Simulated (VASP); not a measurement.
# BW (Cmcm) in VASP: further runs

BW is run at these levels: PBEsol; tasks: single point, electric field gradients.

Program: VASP 6.6.1. These are calculated values, not measurements. Logs are shortened: lines on timing, memory, paths and dates and some standing lists are left out, and cuts for length are marked.

### Step 1. The cell of the first run

The structure is orthorhombic, space group Cmcm (No. 63). The conventional cell has a = 3.162 Å, b = 8.482 Å, c = 3.095 Å, α = 90.00°, β = 90.00°, γ = 90.00°. B (site symmetry m2m) has 2 B at 1.86 Å and 7 W at 2.32 to 2.50 Å within 2.5 Å. W (site symmetry m2m) has 7 B at 2.32 to 2.50 Å and 10 W at 2.84 to 3.16 Å within 3.2 Å.

### Step 2. Single point, PBEsol

File POSCAR:

```
BW
1.0
    1.5809060600     -4.2411156800      0.0000000000
    1.5809060600      4.2411156800      0.0000000000
    0.0000000000      0.0000000000      3.0951265000
B W
2 2
Direct
    0.5610218400      0.4389781600      0.7500000000
    0.4389781600      0.5610218400      0.2500000000
    0.8553852300      0.1446147700      0.7500000000
    0.1446147700      0.8553852300      0.2500000000
```

File INCAR.step1:

```
PREC = Accurate
ENCUT = 520
EDIFF = 1E-7
ISMEAR = -1
SIGMA = 0.03
LREAL = False
LASPH = True
NELM = 100
ALGO = Normal
ISIF = 2
LWAVE = False
LCHARG = True
LMAXMIX = 4
GGA = PS
NBANDS = 25
```

File KPOINTS.step1:

```
Automatic mesh
0
Gamma
  11 11 11
```

File INCAR.step2:

```
PREC = Accurate
ENCUT = 520
EDIFF = 1E-7
ISMEAR = -5
SIGMA = 0.03
LREAL = False
LASPH = True
NELM = 100
ALGO = Normal
ISIF = 2
LWAVE = False
LCHARG = False
LMAXMIX = 4
GGA = PS
LORBIT = 11
NEDOS = 2001
ICHARG = 11
```

File KPOINTS.step2:

```
Automatic mesh
0
Gamma
  17 17 17
```

Potentials or basis: VASP PAW PBE potentials, release 64 (B, W_sv).

Run with:

```bash
$ cat potpaw_PBE.64/B/POTCAR potpaw_PBE.64/W_sv/POTCAR > POTCAR
$ cp INCAR.step1 INCAR
$ cp KPOINTS.step1 KPOINTS
$ mpirun -np 1 vasp_std > vasp.out
$ cp INCAR.step2 INCAR
$ cp KPOINTS.step2 KPOINTS
$ mpirun -np 1 vasp_std > vasp.out
```

OUTCAR:

```text
PREC = Accurate
   ENCUT = 520
   EDIFF = 1E-7
   ISMEAR = -5
   LREAL = False
   LASPH = True
   NELM = 100
   ISIF = 2
   GGA = PS
   LORBIT = 11
   ICHARG = 11

 ion  position               nearest neighbor table
   1  0.561  0.439  0.750-   2 1.86   2 1.86   4 2.32   4 2.32   4 2.32   4 2.32   3 2.35   3 2.35
                             3 2.50
   2  0.439  0.561  0.250-   1 1.86   1 1.86   3 2.32   3 2.32   3 2.32   3 2.32   4 2.35   4 2.35
                             4 2.50
   3  0.855  0.145  0.750-   2 2.32   2 2.32   2 2.32   2 2.32   1 2.35   1 2.35   1 2.50   4 2.84
                             4 2.84   4 2.84   4 2.84   4 2.90   4 2.90
   4  0.145  0.855  0.250-   1 2.32   1 2.32   1 2.32   1 2.32   2 2.35   2 2.35   2 2.50   3 2.84
                             3 2.84   3 2.84   3 2.84   3 2.90   3 2.90

  LATTYP: Found a base centered orthorhombic cell.
 ALAT       =     3.1618121200
 B/A-ratio  =     2.6827120139
 C/A-ratio  =     0.9789090504

  Lattice vectors:

 A1 = (   1.5809060600,  -4.2411156800,   0.0000000000)
 A2 = (   1.5809060600,   4.2411156800,   0.0000000000)
 A3 = (   0.0000000000,   0.0000000000,   3.0951265000)

Analysis of symmetry for initial positions (statically):
=====================================================================
 Subroutine PRICEL returns:
 Original cell was already a primitive cell.

 Routine SETGRP: Setting up the symmetry group for a
 base centered orthorhombic supercell.

 Subroutine GETGRP returns: Found  8 space group operations
 (whereof  4 operations were pure point group operations)
 out of a pool of  8 trial point group operations.

The static configuration has the point symmetry C_2h.
 The point group associated with its full space group is D_2h.

Analysis of symmetry for dynamics (positions and initial velocities):
=====================================================================
 Subroutine PRICEL returns:
 Original cell was already a primitive cell.

 Routine SETGRP: Setting up the symmetry group for a
 base centered orthorhombic supercell.

 Subroutine GETGRP returns: Found  8 space group operations
 (whereof  4 operations were pure point group operations)
 out of a pool of  8 trial point group operations.

The dynamic configuration has the point symmetry C_2h.
 The point group associated with its full space group is D_2h.

 Subroutine INISYM returns: Found  8 space group operations
 (whereof  4 operations are pure point group operations),
 and found     1 'primitive' translations

----------------------------------------------------------------------------------------

                                     Primitive cell
[... 104 lines left out ...]
   ISYM   =      2    0-nonsym 1-usesym 2-fastsym
   POTIM  = 0.5000    time-step for ionic-motion
   TEBEG  =    0.0;   TEEND  =   0.0 temperature during run
   PSTRESS=    0.0 pullay stress
   NELECT =      34.0000    total number of electrons
   NUPDOWN=      -1.0000    fix difference up-down
   EMIN   =  10.00;   EMAX   =-10.00  energy-range for DOS
   EFERMI =   0.00;   METHOD = LEGACY
   ISMEAR =    -5;   SIGMA  =   0.03  broadening in eV -4-tet -1-fermi 0-gaus
   EFERMI_NEDOS =   21; number of points for ismear=-14 and -15
   IALGO  =     38    algorithm
   IMIX   =      4    mixing-type and parameters
     AMIX     =   0.40;   BMIX     =  1.00
     AMIX_MAG =   1.60;   BMIX_MAG =  1.00
  volume/ion in A,a.u.               =      10.38        70.02
  Fermi-wavevector in a.u.,A,eV,Ry     =   1.531803  2.894688 31.924992  2.346421
  Thomas-Fermi vector in A             =   2.639097
   LORBIT       =     11    0 simple, 1 ext, 2 COOP (PROOUT), +10 PAW based schemes
   GGA     = PS    functional components
   LHFCALC =     F    Hartree Fock is set to
   AEXX    =    0.0000 exact exchange contribution
   IVDW    =     0    specifies the selected vdW correction
   LEPSILON=     F    determine dielectric tensor
   LRPA    =     F    only Hartree local field effects (RPA)
 non-spin polarized calculation
 Fermi weights with tetrahedron method with Bloechl corrections
  energy-cutoff  :      520.00
  volume of cell :       41.50
 maximum number of plane-waves:      1136
 NGX is ok and might be reduce to    36

 number of electron      34.0000004 magnetization

 Free energy of the ion-electron system (eV)
  ---------------------------------------------------
  ext. energy  EPLUGINS =         0.00000000
  ---------------------------------------------------
  free energy    TOTEN  =       -43.32117848 eV

  energy without entropy =      -43.32117848  energy(sigma->0) =      -43.32117848

 E-fermi :  11.9742     XC(G=0): -13.8003

 val. band max:       12.0121423765   @ k =   0.4706   0.4118   0.2941
 cond. band min:      11.9025878628   @ k =  -0.4118   0.4118   0.2353
 fundamental gap:     -0.1095545136
 Fermi energy:        11.9741504352

 k-point     1 :       0.0000    0.0000    0.0000
  band No.  band energies     occupation
      1     -62.6220      2.00000
      2     -62.5167      2.00000
      3     -27.2856      2.00000
      4     -26.9031      2.00000
      5     -26.9025      2.00000
      6     -26.6761      2.00000
[... 565 lines left out ...]
     20      13.5510      0.00000
     21      14.5708      0.00000

 [... further k-points ...]
[... 5 lines left out ...]
  --------------------------------------------------------------------------------------
  -------------------------------------------------------------------------------------
  Total       -0.7321927     -0.7979311     -0.8498978      0.0000000      0.0000000      0.0000000
  in kB      -28.2645048    -30.8021763    -32.8082224      0.0000000      0.0000000      0.0000000
  external PRESSURE =     -30.6249678 kB  Pullay stress =       0.0000000 kB

 VOLUME and BASIS-vectors are now :
 -----------------------------------------------------------------------------
  energy-cutoff  :      520.00
  volume of cell :       41.50
      direct lattice vectors                 reciprocal lattice vectors
     1.580906060 -4.241115680  0.000000000     0.316274327 -0.117893507  0.000000000
     1.580906060  4.241115680  0.000000000     0.316274327  0.117893507  0.000000000
     0.000000000  0.000000000  3.095126500     0.000000000  0.000000000  0.323088572

 POSITION                                       TOTAL-FORCE (eV/Angst)
 -----------------------------------------------------------------------------------
      1.58091     -0.51760      2.32134         0.000000     -0.046890     -0.000000
      1.58091      0.51760      0.77378         0.000000      0.046890     -0.000000
      1.58091     -3.01446      2.32134         0.000000      0.036321      0.000000
      1.58091      3.01446      0.77378         0.000000     -0.036321     -0.000000
 -----------------------------------------------------------------------------------
    total drift:                               -0.000000     -0.000000     -0.000000

  FREE ENERGIE OF THE ION-ELECTRON SYSTEM (eV)
  ---------------------------------------------------
  free  energy   TOTEN  =       -43.3211784765 eV

  energy  without entropy=      -43.3211784765  energy(sigma->0) =      -43.32117848

 total charge

# of ion       s       p       d       tot
------------------------------------------
    1        0.661   1.246   0.000   1.907
    2        0.661   1.246   0.000   1.907
    3        2.326   6.361   3.514  12.201
    4        2.326   6.361   3.514  12.201
--------------------------------------------------
tot          5.973  15.215   7.028  28.216
```

It took 12 min on 1 thread of Intel Xeon Platinum 8259CL at 2.50GHz (Skylake/Cascade Lake), shared host; peak memory 0.63 GiB.

Results:

| Property | Result |
| --- | --- |
| Valence electrons inside the program's atomic spheres | B 1.91; W 12.20 |

Caveat: the PAW data sets were made with another functional, which shifts forces and pressure a little; spin-orbit coupling is left out, which moves the levels of the heavy elements; tetrahedron occupations give inexact forces and stress in metals.

### Step 3. Electric field gradients, PBEsol

File INCAR:

```
SYSTEM = BW
PREC = Accurate
ENCUT = 520
EDIFF = 1E-8
ISMEAR = -1
SIGMA = 0.03
LREAL = .False.
LASPH = .True.
NELM = 100
ALGO = Normal
ISIF = 2
LWAVE = .False.
LCHARG = .False.
GGA = PS
LEFG = .True.
NBANDS = 25
```

File KPOINTS:

```
Automatic mesh
0
Gamma
  11 11 11
  0 0 0
```

POSCAR is that of step 2.

Potentials or basis: VASP PAW PBE potentials, release 64 (B, W_sv).

Run with:

```bash
$ cat potpaw_PBE.64/B/POTCAR potpaw_PBE.64/W_sv/POTCAR > POTCAR
$ mpirun -np 1 vasp_std > vasp.out
```

OUTCAR:

```text
SYSTEM = BW
   PREC = Accurate
   ENCUT = 520
   EDIFF = 1E-8
   ISMEAR = -1
   LREAL = .False.
   LASPH = .True.
   NELM = 100
   ISIF = 2
   GGA = PS

 ion  position               nearest neighbor table
   1  0.561  0.439  0.750-   2 1.86   2 1.86   4 2.32   4 2.32   4 2.32   4 2.32   3 2.35   3 2.35
                             3 2.50
   2  0.439  0.561  0.250-   1 1.86   1 1.86   3 2.32   3 2.32   3 2.32   3 2.32   4 2.35   4 2.35
                             4 2.50
   3  0.855  0.145  0.750-   2 2.32   2 2.32   2 2.32   2 2.32   1 2.35   1 2.35   1 2.50   4 2.84
                             4 2.84   4 2.84   4 2.84   4 2.90   4 2.90
   4  0.145  0.855  0.250-   1 2.32   1 2.32   1 2.32   1 2.32   2 2.35   2 2.35   2 2.50   3 2.84
                             3 2.84   3 2.84   3 2.84   3 2.90   3 2.90

  LATTYP: Found a base centered orthorhombic cell.
 ALAT       =     3.1618121200
 B/A-ratio  =     2.6827120139
 C/A-ratio  =     0.9789090504

  Lattice vectors:

 A1 = (   1.5809060600,  -4.2411156800,   0.0000000000)
 A2 = (   1.5809060600,   4.2411156800,   0.0000000000)
 A3 = (   0.0000000000,   0.0000000000,   3.0951265000)

Analysis of symmetry for initial positions (statically):
=====================================================================
 Subroutine PRICEL returns:
 Original cell was already a primitive cell.

 Routine SETGRP: Setting up the symmetry group for a
 base centered orthorhombic supercell.

 Subroutine GETGRP returns: Found  8 space group operations
 (whereof  4 operations were pure point group operations)
 out of a pool of  8 trial point group operations.

The static configuration has the point symmetry C_2h.
 The point group associated with its full space group is D_2h.

Analysis of symmetry for dynamics (positions and initial velocities):
[... 840 lines left out ...]
     24      18.1456      0.00000
     25      18.4419      0.00000

 [... further k-points ...]
[... 5 lines left out ...]
  --------------------------------------------------------------------------------------
  -------------------------------------------------------------------------------------
  Total       -0.7869352     -0.8527780     -0.7691749      0.0000000      0.0000000      0.0000000
  in kB      -30.3777052    -32.9194061    -29.6921135      0.0000000      0.0000000      0.0000000
  external PRESSURE =     -30.9964083 kB  Pullay stress =       0.0000000 kB

 VOLUME and BASIS-vectors are now :
 -----------------------------------------------------------------------------
  energy-cutoff  :      520.00
  volume of cell :       41.50
      direct lattice vectors                 reciprocal lattice vectors
     1.580906060 -4.241115680  0.000000000     0.316274327 -0.117893507  0.000000000
     1.580906060  4.241115680  0.000000000     0.316274327  0.117893507  0.000000000
     0.000000000  0.000000000  3.095126500     0.000000000  0.000000000  0.323088572

 POSITION                                       TOTAL-FORCE (eV/Angst)
 -----------------------------------------------------------------------------------
      1.58091     -0.51760      2.32134         0.000000     -0.028512     -0.000000
      1.58091      0.51760      0.77378         0.000000      0.028512      0.000000
      1.58091     -3.01446      2.32134         0.000000      0.048966      0.000000
      1.58091      3.01446      0.77378         0.000000     -0.048966     -0.000000
 -----------------------------------------------------------------------------------
    total drift:                                0.000000      0.000000      0.000000

  FREE ENERGIE OF THE ION-ELECTRON SYSTEM (eV)
  ---------------------------------------------------
  free  energy   TOTEN  =       -43.3181701634 eV

  energy  without entropy=      -43.3118309984  energy(sigma->0) =      -43.31500058

 Electric field gradients (V/A^2)
---------------------------------------------------------------------
 ion       V_xx      V_yy      V_zz      V_xy      V_xz      V_yz
---------------------------------------------------------------------
   1      -2.294     2.336    -0.041    -0.000     0.000     0.000
   2      -2.294     2.336    -0.041     0.000     0.000    -0.000
   3      36.408   -30.603    -5.806    -0.000     0.000     0.000
   4      36.408   -30.603    -5.806     0.000    -0.000    -0.000
---------------------------------------------------------------------

 Electric field gradients after diagonalization (V/A^2)
 (convention: |V_zz| > |V_xx| > |V_yy|)
----------------------------------------------------------------------
 ion       V_xx      V_yy      V_zz     asymmetry (V_yy - V_xx)/ V_zz
----------------------------------------------------------------------
   1      -2.294    -0.041     2.336       0.964
   2      -2.294    -0.041     2.336       0.964
   3     -30.603    -5.806    36.408       0.681
   4     -30.603    -5.806    36.408       0.681
----------------------------------------------------------------------

           NMR quadrupolar parameters

 Cq : quadrupolar parameter    Cq=e*Q*V_zz/h
 eta: asymmetry parameters     (V_yy - V_xx)/ V_zz
 Q  : nuclear electric quadrupole moment in mb (millibarn)
----------------------------------------------------------------------
 ion       Cq(MHz)       eta       Q (mb)
----------------------------------------------------------------------
   1       0.006       0.964       1.000
   2       0.006       0.964       1.000
   3       0.088       0.681       1.000
   4       0.088       0.681       1.000
----------------------------------------------------------------------
```

stdout:

```text
POSCAR found type information on POSCAR B W
 POSCAR found :  2 types and       4 ions
 scaLAPACK will be used
 -----------------------------------------------------------------------------
|                                                                             |
|                                                                             |
|     You enforced a specific xc type in the INCAR file but a different       |
|     I HOPE YOU KNOW WHAT YOU ARE DOING!                                     |
|                                                                             |
 -----------------------------------------------------------------------------

 LDA part: xc-table for (Slater+PW92), standard interpolation
 POSCAR, INCAR and KPOINTS ok, starting setup
 FFT: planning ... GRIDC
 FFT: planning ... GRID_SOFT
 FFT: planning ... GRID
 WAVECAR not read
 entering main loop
ion   1

ion   2

ion   3

ion   4
```

Wall time 4.9 min (1 thread of Intel Xeon Platinum 8259CL at 2.50GHz (Skylake/Cascade Lake), shared host); peak memory 0.32 GiB.

Results:

```yaml
Free_energy: -43.3182 eV
Pressure: -3.1 GPa
Largest_force: 0.049 eV/Å
Band_gap_on_the_k_mesh: zero (bands 17 and 18 overlap by 3.86 eV)
Largest_electric_field_gradient_by_atom: B +2.3; W +36.4 V/Å²
```

Forces in eV/Å, atoms in the order of the input:
```
B    0.000 -0.029  0.000
B    0.000  0.029  0.000
W    0.000  0.049  0.000
W    0.000 -0.049  0.000
```

Stress tensor (GPa, compression positive):
```
-3.04  0.00  0.00
 0.00 -3.29  0.00
 0.00  0.00 -2.97
```

Levels at points of the mesh, in eV from the Fermi level:
```tsv
k point	band 13	band 14	band 15	band 16	band 17	band 18	band 19	band 20	band 21	band 22
(0.00, 0.00, 0.00)	-4.69	-4.54	-2.83	-1.30	-0.72	0.00	1.17	1.17	2.25	4.06
```

Electric field gradients, principal values (V/Å²):
```csv
atom,least,middle,greatest (by size)
1 B,-0.041,-2.294,2.336
2 B,-0.041,-2.294,2.336
3 W,-5.806,-30.603,36.408
4 W,-5.806,-30.603,36.408
```

Caveat: the cell stands under tension; without QUAD_EFG the Cq values of the log hold for a quadrupole moment of 1 mb, not for the nuclei; the PAW data sets were made with another functional, which shifts forces and pressure a little; spin-orbit coupling is left out, which moves the levels of the heavy elements.
